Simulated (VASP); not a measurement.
# Li3Al (I4/mmm) in VASP: notebook

Runs on Li3Al. Level: PBEsol. Tasks: single point.

Everything below comes from runs of VASP 6.6.1. Logs are shortened: lines on timing, memory, paths and dates and some standing lists are left out, and cuts for length are marked.

## 1. The cell of the first run

Symmetry: I4/mmm, No. 139, tetragonal system. Conventional cell: a = 4.071 Å, b = 4.071 Å, c = 8.849 Å, α = 90.00°, β = 90.00°, γ = 90.00°. Li (site symmetry -4m2) has 8 Li at 2.88 to 3.01 Å and 4 Al at 3.01 Å within 3.8 Å. Li (site symmetry 4/mmm) has 4 Al at 2.88 Å and 8 Li at 3.01 Å within 3.8 Å. Within 3.8 Å of Al (site symmetry 4/mmm) lie 12 Li at 2.88 to 3.01 Å.

## 2. Single point, PBEsol (strained)

The input, INCAR:

```
PREC     = Accurate       # precision mode
ENCUT    = 520            # plane-wave cutoff, eV
EDIFF    = 1E-6           # SCF threshold, eV
ISMEAR   = 0              # smearing method
SIGMA    = 0.1            # smearing width, eV
LREAL    = False          # projectors in reciprocal space
LASPH    = True           # aspherical terms in the spheres
NELM     = 100            # most SCF steps
ALGO     = Normal         # electronic algorithm
ISIF     = 2              # what is computed and relaxed
LWAVE    = False          # write WAVECAR
LCHARG   = False          # write CHGCAR
GGA      = PS             # functional
NBANDS   = 14             # bands
```

The input, KPOINTS:

```
Automatic mesh
0
Gamma
  16 16 16
```

The input, POSCAR:

```
Li3Al
1.0
   -2.0354078659      2.0354078659      4.4243893088
    2.0354078659     -2.0354078659      4.4243893088
    2.0354078659      2.0354078659     -4.4243893088
Li Al
3 1
Direct
    0.7500000000      0.2500000000      0.5000000000
    0.2500000000      0.7500000000      0.5000000000
    0.5000000000      0.5000000000      0.0000000000
    0.0000000000      0.0000000000      0.0000000000
```

Potentials or basis: VASP PAW PBE potentials, release 64 (Li_sv, Al).

Run with:

```
$ cat potpaw_PBE.64/Li_sv/POTCAR potpaw_PBE.64/Al/POTCAR > POTCAR
$ mpirun -np 1 vasp_std > vasp.out
```

OUTCAR:

```text
PREC = Accurate
   ENCUT = 520
   EDIFF = 1E-6
   ISMEAR = 0
   LREAL = False
   LASPH = True
   NELM = 100
   ISIF = 2
   GGA = PS

 ion  position               nearest neighbor table
   1  0.750  0.250  0.500-
   2  0.250  0.750  0.500-
   3  0.500  0.500  0.000-   4 2.88   4 2.88   4 2.88   4 2.88
   4  0.000  0.000  0.000-   3 2.88   3 2.88   3 2.88   3 2.88

  LATTYP: Found a body centered tetragonal cell.
 ALAT       =     4.0708157318
 C/A-ratio  =     2.1737114133

  Lattice vectors:

 A1 = (  -2.0354078659,   2.0354078659,   4.4243893088)
 A2 = (   2.0354078659,  -2.0354078659,   4.4243893088)
 A3 = (   2.0354078659,   2.0354078659,  -4.4243893088)

Analysis of symmetry for initial positions (statically):
=====================================================================
 Subroutine PRICEL returns:
 Original cell was already a primitive cell.

 Routine SETGRP: Setting up the symmetry group for a
 body centered tetragonal supercell.

 Subroutine GETGRP returns: Found 16 space group operations
 (whereof 16 operations were pure point group operations)
 out of a pool of 16 trial point group operations.

The static configuration has the point symmetry D_4h.

Analysis of symmetry for dynamics (positions and initial velocities):
=====================================================================
 Subroutine PRICEL returns:
 Original cell was already a primitive cell.

 Routine SETGRP: Setting up the symmetry group for a
 body centered tetragonal supercell.

 Subroutine GETGRP returns: Found 16 space group operations
 (whereof 16 operations were pure point group operations)
 out of a pool of 16 trial point group operations.

The dynamic configuration has the point symmetry D_4h.

 Subroutine INISYM returns: Found 16 space group operations
 (whereof 16 operations are pure point group operations),
 and found     1 'primitive' translations

----------------------------------------------------------------------------------------

                                     Primitive cell

  volume of cell :      73.3189

  direct lattice vectors                    reciprocal lattice vectors
    -2.035407866  2.035407866  4.424389309     0.000000000  0.245651011  0.113009947
     2.035407866 -2.035407866  4.424389309     0.245651011  0.000000000  0.113009947
     2.035407866  2.035407866 -4.424389309     0.245651011  0.245651011  0.000000000

  length of vectors
     5.278351174  5.278351174  5.278351174     0.270399089  0.270399089  0.347402991

  position of ions in fractional coordinates (direct lattice)
     0.750000000  0.250000000  0.500000000
     0.250000000  0.750000000  0.500000000
     0.500000000  0.500000000  0.000000000
     0.000000000  0.000000000  0.000000000

  ion indices of the primitive-cell ions
   primitive index   ion index
                 1           1
                 2           2
                 3           3
                 4           4

----------------------------------------------------------------------------------------

 KPOINTS: Automatic mesh

Automatic generation of k-mesh.
 Grid dimensions read from file:
 generate k-points for:   16   16   16

 Generating k-lattice:

  Cartesian coordinates                     Fractional coordinates (reciprocal lattice)
     0.000000000  0.015353188  0.007063122     0.062500000 -0.000000000  0.000000000
     0.015353188  0.000000000  0.007063122    -0.000000000  0.062500000  0.000000000
     0.015353188  0.015353188  0.000000000     0.000000000  0.000000000  0.062500000

  Length of vectors
     0.016899943  0.016899943  0.021712687

  Shift w.r.t. Gamma in fractional coordinates (k-lattice)
     0.000000000  0.000000000  0.000000000

 Subroutine IBZKPT returns following result:
 ===========================================

 Found    349 irreducible k-points:

 Following reciprocal coordinates:
            Coordinates               Weight
  0.000000  0.000000  0.000000      1.000000
  0.062500  0.000000  0.000000      8.000000
  0.125000  0.000000  0.000000      8.000000
  0.187500 -0.000000  0.000000      8.000000
  0.250000  0.000000  0.000000      8.000000
  0.312500 -0.000000  0.000000      8.000000
[... 16 lines left out ...]
 -0.125000  0.062500  0.000000     16.000000
 -0.062500  0.062500  0.000000      4.000000
 [... further k-points ...]
   k-points           NKPTS =    349   k-points in BZ     NKDIM =    349   number of bands    NBANDS=     14
   number of dos      NEDOS =    301   number of ions     NIONS =      4
   total plane-waves  NPLWV =  64000
   dimension x,y,z NGX =    40 NGY =   40 NGZ =   40
   dimension x,y,z NGXF=    80 NGYF=   80 NGZF=   80
   ions per type =               3   1
   NGX,Y,Z   is equivalent  to a cutoff of  12.60, 12.60, 12.60 a.u.
   NGXF,Y,Z  is equivalent  to a cutoff of  25.20, 25.20, 25.20 a.u.
 SYSTEM =  unknown system
   PREC   = accura    normal or accurate (medium, high low for compatibility)
   ISTART =      0    job   : 0-new  1-cont  2-samecut
   ICHARG =      2    charge: 1-file 2-atom 10-const
   ISPIN  =      1    spin polarized calculation?
   LNONCOLLINEAR =      F non collinear calculations
   LSORBIT =      F    spin-orbit coupling
   LASPH  =      T    aspherical Exc in radial PAW
   ENCUT  =  520.0 eV  38.22 Ry    6.18 a.u.   9.81  9.81  9.81*2*pi/ulx,y,z
   NELM   =    100;   NELMIN=  2; NELMDL= -5     # of ELM steps
   EDIFF  = 0.1E-05   stopping-criterion for ELM
   LREAL  =      F    real-space projection
   EDIFFG = 0.1E-04   stopping-criterion for IOM
   NSW    =      0    number of steps for IOM
   IBRION =     -1    ionic relax: 0-MD 1-quasi-New 2-CG
   NFREE  =      0    steps in history (QN), initial steepest desc. (CG)
   ISIF   =      2    stress and relaxation
   ISYM   =      2    0-nonsym 1-usesym 2-fastsym
   POTIM  = 0.5000    time-step for ionic-motion
   TEBEG  =    0.0;   TEEND  =   0.0 temperature during run
   PSTRESS=    0.0 pullay stress
   NELECT =      12.0000    total number of electrons
   NUPDOWN=      -1.0000    fix difference up-down
   EMIN   =  10.00;   EMAX   =-10.00  energy-range for DOS
   EFERMI =   0.00;   METHOD = LEGACY
   ISMEAR =     0;   SIGMA  =   0.10  broadening in eV -4-tet -1-fermi 0-gaus
   EFERMI_NEDOS =   21; number of points for ismear=-14 and -15
   IALGO  =     38    algorithm
   IMIX   =      4    mixing-type and parameters
     AMIX     =   0.40;   BMIX     =  1.00
     AMIX_MAG =   1.60;   BMIX_MAG =  1.00
  volume/ion in A,a.u.               =      18.33       123.70
  Fermi-wavevector in a.u.,A,eV,Ry     =   0.895495  1.692240 10.910666  0.801911
  Thomas-Fermi vector in A             =   2.017834
   LORBIT       =      0    0 simple, 1 ext, 2 COOP (PROOUT), +10 PAW based schemes
   GGA     = PS    functional components
   LHFCALC =     F    Hartree Fock is set to
   AEXX    =    0.0000 exact exchange contribution
   IVDW    =     0    specifies the selected vdW correction
   LEPSILON=     F    determine dielectric tensor
   LRPA    =     F    only Hartree local field effects (RPA)
 non-spin polarized calculation
 Gauss-broadening in eV      SIGMA  =   0.10
  energy-cutoff  :      520.00
  volume of cell :       73.32
 maximum number of plane-waves:      1996
   NGX = 19   NGY = 19   NGZ = 19

 number of electron      12.0000000 magnetization

 Free energy of the ion-electron system (eV)
  ---------------------------------------------------
  ext. energy  EPLUGINS =         0.00000000
  ---------------------------------------------------
  free energy    TOTEN  =       -10.22164656 eV

  energy without entropy =      -10.21446154  energy(sigma->0) =      -10.21805405

 E-fermi :   2.0384     XC(G=0):  -7.9904

 val. band max:        2.0366529555   @ k =  -0.3750   0.1250   0.0000
 cond. band min:       2.0400452640   @ k =  -0.3750  -0.4375   0.1875
 fundamental gap:      0.0033923085
 Fermi energy:         2.0384321962

 k-point     1 :       0.0000    0.0000    0.0000
  band No.  band energies     occupation
      1     -43.4264      2.00000
      2     -43.3334      2.00000
      3     -43.3093      2.00000
      4      -3.8981      2.00000
      5       1.9325      1.86575
      6       4.2520      0.00000
      7       4.2520      0.00000
      8       4.6303      0.00000
      9       5.6546      0.00000
     10       5.6546      0.00000
     11       5.9271      0.00000
     12       6.5130      0.00000
     13       8.2389      0.00000
     14      11.3598      0.00000

 k-point     2 :       0.0625    0.0000    0.0000
  band No.  band energies     occupation
      1     -43.4264      2.00000
      2     -43.3332      2.00000
      3     -43.3095      2.00000
      4      -3.8676      2.00000
      5       1.9106      1.92935
      6       3.8494      0.00000
      7       4.2539      0.00000
      8       4.7491      0.00000
      9       5.2485      0.00000
     10       5.7318      0.00000
     11       6.2341      0.00000
     12       6.9615      0.00000
     13       8.3468      0.00000
     14      10.6924      0.00000

 k-point     3 :       0.1250    0.0000    0.0000
  band No.  band energies     occupation
      1     -43.4263      2.00000
      2     -43.3326      2.00000
      3     -43.3103      2.00000
      4      -3.7770      2.00000
      5       1.8473      1.99313
      6       3.1353      0.00000
      7       4.2692      0.00000
      8       4.6008      0.00000
      9       5.0432      0.00000
     10       5.9526      0.00000
     11       6.7488      0.00000
     12       7.6172      0.00000
     13       8.7484      0.00000
     14       9.7950      0.00000

 k-point     4 :       0.1875   -0.0000    0.0000
  band No.  band energies     occupation
      1     -43.4260      2.00000
      2     -43.3316      2.00000
      3     -43.3114      2.00000
      4      -3.6283      2.00000
      5       1.7206      1.99999
      6       2.4274      0.00000
      7       4.0638      0.00000
      8       4.3176      0.00000
      9       5.3939      0.00000
     10       6.2930      0.00000
     11       7.0763      0.00000
     12       8.2908      0.00000
     13       8.9561      0.00000
     14       9.4558      0.00000

 k-point     5 :       0.2500    0.0000    0.0000
  band No.  band energies     occupation
      1     -43.4257      2.00000
      2     -43.3301      2.00000
      3     -43.3129      2.00000
      4      -3.4267      2.00000
      5       1.3478      2.00000
      6       2.0046      1.36752
      7       3.5892      0.00000
      8       4.4141      0.00000
      9       5.8624      0.00000
     10       6.7208      0.00000
     11       7.2008      0.00000
[... 276 lines left out ...]
 k-point    22 :      -0.1875    0.0625    0.0000
  band No.  band energies     occupation
      1     -43.4260      2.00000
      2     -43.3313      2.00000
      3     -43.3116      2.00000
      4      -3.6231      2.00000
      5       1.9513      1.78220
      6       2.4846      0.00000
      7       3.8859      0.00000
      8       4.1764      0.00000
      9       5.1941      0.00000
     10       5.9428      0.00000
     11       7.3530      0.00000
     12       8.4970      0.00000
     13       8.7333      0.00000
     14       9.5408      0.00000

 k-point    23 :      -0.1250    0.0625    0.0000
  band No.  band energies     occupation
      1     -43.4263      2.00000
      2     -43.3323      2.00000
      3     -43.3105      2.00000
      4      -3.7637      2.00000
      5       2.0151      1.25826
      6       3.1746      0.00000
      7       4.0064      0.00000
      8       4.4840      0.00000
      9       4.9570      0.00000
     10       5.6938      0.00000
     11       7.0177      0.00000
     12       7.9210      0.00000
     13       8.6311      0.00000
     14       9.6251      0.00000

 k-point    24 :      -0.0625    0.0625    0.0000
  band No.  band energies     occupation
      1     -43.4264      2.00000
      2     -43.3330      2.00000
      3     -43.3098      2.00000
      4      -3.8459      2.00000
      5       1.9883      1.52188
      6       3.7967      0.00000
      7       4.0007      0.00000
      8       4.7949      0.00000
      9       5.0035      0.00000
     10       5.6191      0.00000
     11       6.5066      0.00000
     12       7.3062      0.00000
     13       8.3802      0.00000
     14      10.2870      0.00000

 [... further k-points ...]

------------------------ aborting loop because EDIFF is reached ----------------------------------------

  FORCE on cell =-STRESS in cart. coord.  units (eV):
  Direction    XX          YY          ZZ          XY          YZ          ZX
  --------------------------------------------------------------------------------------
  -------------------------------------------------------------------------------------
  Total       -1.0015121     -1.0015121     -1.1467595      0.0000000     -0.0000000      0.0000000
  in kB      -21.8852017    -21.8852017    -25.0591721      0.0000000     -0.0000000      0.0000000
  external PRESSURE =     -22.9431918 kB  Pullay stress =       0.0000000 kB

 VOLUME and BASIS-vectors are now :
 -----------------------------------------------------------------------------
  energy-cutoff  :      520.00
  volume of cell :       73.32
      direct lattice vectors                 reciprocal lattice vectors
    -2.035407866  2.035407866  4.424389309     0.000000000  0.245651011  0.113009947
     2.035407866 -2.035407866  4.424389309     0.245651011  0.000000000  0.113009947
     2.035407866  2.035407866 -4.424389309     0.245651011  0.245651011  0.000000000

 POSITION                                       TOTAL-FORCE (eV/Angst)
 -----------------------------------------------------------------------------------
      0.00000      2.03541      2.21219        -0.000000      0.000000     -0.000000
      2.03541      0.00000      2.21219         0.000000     -0.000000      0.000000
      0.00000      0.00000      4.42439        -0.000000     -0.000000     -0.000000
      0.00000      0.00000      0.00000        -0.000000     -0.000000     -0.000000
 -----------------------------------------------------------------------------------
    total drift:                               -0.000000     -0.000000      0.000000

  FREE ENERGIE OF THE ION-ELECTRON SYSTEM (eV)
  ---------------------------------------------------
  free  energy   TOTEN  =       -10.2216465590 eV

  energy  without entropy=      -10.2144615415  energy(sigma->0) =      -10.21805405
```

Run time: 6.2 min. Hardware: 1 thread of Intel Xeon Platinum 8259CL at 2.50GHz (Skylake/Cascade Lake), shared host; peak memory 0.45 GiB.

What came out:

* Free energy: -10.2216 eV
* Band gap on the k mesh: zero (bands 6 and 7 overlap by 3.34 eV)

Levels at points of the mesh, in eV from the Fermi level:
| k point | band 3 | band 4 | band 5 | band 6 | band 7 | band 8 | band 9 | band 10 |
| --- | --- | --- | --- | --- | --- | --- | --- | --- |
| (0.00, 0.00, 0.00) | -45.35 | -5.94 | -0.11 | 2.21 | 2.21 | 2.59 | 3.62 | 3.62 |
| (0.50, 0.00, 0.00) | -45.36 | -4.63 | -2.43 | -0.11 | 0.55 | 3.05 | 4.15 | 5.18 |
| (0.50, 0.50, 0.00) | -45.36 | -3.33 | -1.57 | -1.32 | -0.56 | 0.99 | 2.85 | 4.32 |
| (0.50, 0.50, 0.50) | -45.35 | -5.30 | -2.79 | 0.99 | 0.99 | 3.79 | 4.26 | 7.61 |

Caveat: the cell differs from its parent crystal (strained); the cutoff is under 1.25 times the usual one of these potentials, so pressure, stress and relaxed cells hold a basis-set (Pulay) error; the PAW data sets were made with another functional, which shifts forces and pressure a little.

## 3. Single point, PBEsol (strained)

The input, INCAR:

```
PREC = Accurate
ENCUT = 520
EDIFF = 1E-6
ISMEAR = 0
SIGMA = 0.1
LREAL = F
LASPH = T
NELM = 100
ALGO = Normal
ISIF = 2
LWAVE = F
LCHARG = F
GGA = PS
NBANDS = 14
```

KPOINTS is that of step 2.

The input, POSCAR:

```
Li3Al
1.0
   -1.9294797756      1.9294797756      4.0562834727
    1.9294797756     -1.9294797756      4.0562834727
    1.9294797756      1.9294797756     -4.0562834727
Li Al
3 1
Direct
    0.7500000000      0.2500000000      0.5000000000
    0.2500000000      0.7500000000      0.5000000000
    0.5000000000      0.5000000000      0.0000000000
    0.0000000000      0.0000000000      0.0000000000
```

Potentials or basis: VASP PAW PBE potentials, release 64 (Li_sv, Al).

Run with:

```
$ cat potpaw_PBE.64/Li_sv/POTCAR potpaw_PBE.64/Al/POTCAR > POTCAR
$ mpirun -np 1 vasp_std > vasp.out
```

Wall time 3.2 min (1 thread of Intel Xeon Platinum 8259CL at 2.50GHz (Skylake/Cascade Lake), shared host); peak memory 0.37 GiB.

Results (log left out):

```yaml
Free_energy: -10.2105 eV
Band_gap_on_the_k_mesh: zero (bands 6 and 7 overlap by 3.84 eV)
```

Levels at points of the mesh, in eV from the Fermi level:
```tsv
k point	band 4	band 5	band 6	band 7	band 8	band 9
(0.00, 0.00, 0.00)	-6.40	0.10	2.51	2.51	3.56	3.80
(0.50, 0.00, 0.00)	-4.93	-2.72	-0.04	0.66	3.39	4.29
(0.50, 0.50, 0.00)	-3.41	-1.82	-1.59	-0.78	1.29	3.33
(0.50, 0.50, 0.50)	-5.62	-3.01	0.92	0.92	4.29	4.52
```

Caveat: the cell differs from its parent crystal (strained); the cutoff is under 1.25 times the usual one of these potentials, so pressure, stress and relaxed cells hold a basis-set (Pulay) error; the PAW data sets were made with another functional, which shifts forces and pressure a little.
